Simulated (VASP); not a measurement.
**BaZnBO3F: NMR shieldings**

Wanted: the shieldings and field gradients at the nuclei of BaZnBO3F. The cell has space group P-6. The start is a cell from a database of measured crystal structures.

Method: LDA; plane waves and PAW (Ba_sv_GW, Zn, F, O, B), in the first sound run; inputs show where later runs differ, in VASP 6.6.1.

This is a report of a sequence of runs, with most program output left out.

**1. Set-up**

Symmetry: P-6, No. 174, hexagonal system. Conventional cell: a = 5.066 Å, b = 5.066 Å, c = 4.280 Å, α = 90.00°, β = 90.00°, γ = 120.00°. Ba has 6 O at 2.80 Å and 3 F at 2.92 Å nearest. Zn has 3 O at 1.94 Å and 2 F at 2.14 Å nearest. Nearest to F lie 2 Zn at 2.14 Å and 3 Ba at 2.92 Å. Nearest to O lie 1 B at 1.37 Å and 1 Zn at 1.94 Å and 2 Ba at 2.80 Å. Nearest to B lie 3 O at 1.37 Å. Farther neighbours and most contacts between anions are not listed.

**2. Ground state**

A ground-state run shows first whether the cell has a gap, which the response steps need; its size sets how fine their mesh has to be.

The input, INCAR:

```
SYSTEM = BaZnBO3F
PREC = Accurate
ENCUT = 520
EDIFF = 1E-07
NELM = 100
ISMEAR = 0
SIGMA = 0.01
LREAL = .FALSE.
ALGO = Normal
GGA = CA
NBANDS = 32
LORBIT = 11
LWAVE = .FALSE.
LCHARG = .FALSE.
KPAR = 4
```

The input, POSCAR:

```
BaZnBO3F
1.0
    5.0657900000      0.0000000000      0.0000000000
   -2.5328950000      4.3871028302      0.0000000000
    0.0000000000      0.0000000000      4.2799900000
Ba Zn F O B
1 1 1 3 1
Direct
    0.0000000000      0.0000000000      0.0000000000
    0.3333333333      0.6666666667      0.5000000000
    0.3333333333      0.6666666667      0.0000000000
    0.3862000000      0.3130000000      0.5000000000
    0.9268000000      0.6138000000      0.5000000000
    0.6870000000      0.0732000000      0.5000000000
    0.6666666667      0.3333333333      0.5000000000
```

The input, KPOINTS:

```
Automatic mesh
0
Gamma
5 5 5
0 0 0
```

PAW data sets: Ba_sv_GW, Zn, F, O and B (PBE family, release 64).

Run with:

```sh
mpirun -np 4 vasp_std
```

Elapsed: 31 s, on 4 MPI ranks of AMD EPYC 7R43, shared host; peak memory 0.79 GiB; 2 min of CPU time.

The gap is read on the k-mesh alone, so it is an upper bound where the band edges lie off the mesh. The PAW data sets were made with PBE, though LDA sets exist; this is a small mismatch.

A gap read on the k-mesh alone can miss the band edges.

Numbers from this step:

```
free energy (TOTEN)            : -50.9515 eV
Fermi energy                   : 1.749 eV
pressure                       : -3.699 GPa
gap on the k-mesh              : 3.628 eV
least direct gap on the k-mesh : 4.158 eV
```

The cell has a gap of 3.63 eV on this mesh and a pressure of -3.7 GPa, which holds the misfit of the given cell and coordinates with this functional, and any error of cutoff, mesh and data sets. Spin-orbit coupling is left out, which can shift or reorder these edges. Forces of up to 0.39 eV/Å remain in these settings, with PBE data sets under LDA.

**3. Shielding tensors**

This step: chemical shifts by linear response (GIPAW), LDA; plane waves and PAW (Ba_sv_GW, Zn, F, O, B) (VASP 6.6.1).

LCHIMAG computes the induced currents by linear response. It needs tightly converged orbitals and a cutoff well above the default; LEFG adds the field gradients at no cost.

The input, INCAR:

```
SYSTEM = BaZnBO3F
PREC = Accurate
ENCUT = 560
EDIFF = 1E-09
NELM = 100
ISMEAR = 0
SIGMA = 0.01
LREAL = .FALSE.
ALGO = Normal
GGA = CA
NBANDS = 32
LWAVE = .FALSE.
LCHARG = .FALSE.
KPAR = 4
LCHIMAG = .TRUE.
LEFG = .TRUE.
DQ = 0.001
ICHIBARE = 1
LNMR_SYM_RED = .TRUE.
```

POSCAR is that of step 2.

KPOINTS is that of step 2.

The projector-augmented-wave data sets are Ba_sv_GW, Zn, F, O and B (LDA family, release 64).

Run with:

```sh
mpirun -np 4 vasp_std
```

Elapsed: 28 min, on 4 MPI ranks; peak memory 3.9 GiB; 1.9 h of CPU time.

The atoms bear forces, and field gradients depend strongly on their positions. Spin-orbit coupling is left out, which changes shieldings on and beside heavy atoms by much.

Numbers from this step:

- free energy (TOTEN): -52.4439 eV
- Fermi energy: 1.786 eV
- pressure: -3.926 GPa
- gap on the k-mesh: 3.627 eV
- least direct gap on the k-mesh: 4.161 eV

Valence and core; the G = 0 term is that of a spherical sample. NMR shielding, by row:

| atom | isotropic shielding (ppm) | span (ppm) | skew | isotropic shielding without the G = 0 term (ppm) |
| --- | --- | --- | --- | --- |
| Ba1 | 5109 | 181.5 | 1 | 5098 |
| Zn2 | 1496 | 386.6 | -1 | 1485 |
| F3 | 199.9 | 27.11 | -0.9997 | 188.9 |
| O4 | 113.8 | 197 | 0.0678 | 102.8 |
| O5 | 113.8 | 197 | 0.0679 | 102.8 |
| O6 | 113.8 | 197 | 0.0678 | 102.8 |
| B7 | 73.26 | 0.2564 | -0.9733 | 62.28 |

Electric field gradients, by row:

| atom | Vxx (V/Å²) | Vyy (V/Å²) | Vzz (V/Å²) | asymmetry |
| --- | --- | --- | --- | --- |
| Ba1 | 76.28 | 76.28 | -152.6 | 0 |
| Zn2 | -36.38 | -36.37 | 72.74 | 0 |
| F3 | -24.74 | -24.73 | 49.47 | 0 |
| O4 | -42.33 | -11.13 | 53.46 | 0.584 |
| O5 | -42.33 | -11.13 | 53.46 | 0.584 |
| O6 | -42.33 | -11.13 | 53.46 | 0.584 |
| B7 | -15.63 | -15.62 | 31.25 | 0 |

**4. Other data sets, PAW release PBE 64, pseudo set GW light**

This step: chemical shifts by linear response (GIPAW), LDA; plane waves and PAW (Ba_sv_GW, Zn_GW, F_GW, O_GW, B_GW) (VASP 6.6.1).

Other PAW data sets are tried: Ba_sv_GW, Zn_GW, F_GW, O_GW and B_GW of the family PBE 64, at ENCUT = 690 eV. Names, family and cutoff change together where the inputs show it, so the difference holds all of them.

INCAR: that of step 3 with these lines changed.

```diff
@@ -2,3 +2,3 @@
 PREC = Accurate
-ENCUT = 560
+ENCUT = 690
 EDIFF = 1E-09
```

POSCAR is that of step 3.

KPOINTS is that of step 3.

Potentials, in the order of the species: Ba_sv_GW, Zn_GW, F_GW, O_GW and B_GW (PBE family, release 64).

Run with:

```sh
mpirun -np 4 vasp_std
```

The job ended after 71 min (4 MPI ranks).

The run was cut off at its time limit.

More ranks or a longer limit would be the way on.

**5. Outcome**

```json
{"Ba, isotropic shielding": "5108.8 ppm", "Zn, isotropic shielding": "1496.3 ppm", "F, isotropic shielding": "199.9 ppm", "O, isotropic shielding": "113.8 ppm", "B, isotropic shielding": "73.3 ppm"}
```

**Reading.** At LDA the isotropic shieldings are Ba 5108.8 ppm; Zn 1496.3 ppm; F 199.9 ppm; O 113.8 ppm; B 73.3 ppm. The widest tensor is that of Zn2, with a span (largest less smallest principal value) of 387 ppm. The largest field gradient is Vzz = -153 V/Å² at Ba1. Shifts were not obtained, since a shift is the shielding of a reference compound, computed alike, less these values. The G = 0 term is the part set by the sample's shape, taken here for a sphere. Spin-orbit effects on the shifts of and near heavy atoms are left out. No finer mesh was run. The cell has space group P-6. The given cell is kept, although it stands at -3.9 GPa at LDA and ENCUT = 560 eV, which holds the mismatch of the given cell with this functional and any basis-set error. The atoms weren't relaxed and carry forces of up to 0.34 eV/Å at LDA in the first shielding run, so the numbers belong to the given coordinates, and a relaxation would change them.

[Lines on the potential files, build, host, timing and source positions are cut from VASP's logs without a mark.]

[Logs are printed without paths, hosts, clocks, repeated set-up lines and the standing remarks that a program may print on its own settings, such as how far it seeks lower states.]

[Hosts, paths, dates, database ids (printed as entryN), source tags and the programs' standing remarks are cut or masked in the printed files.]
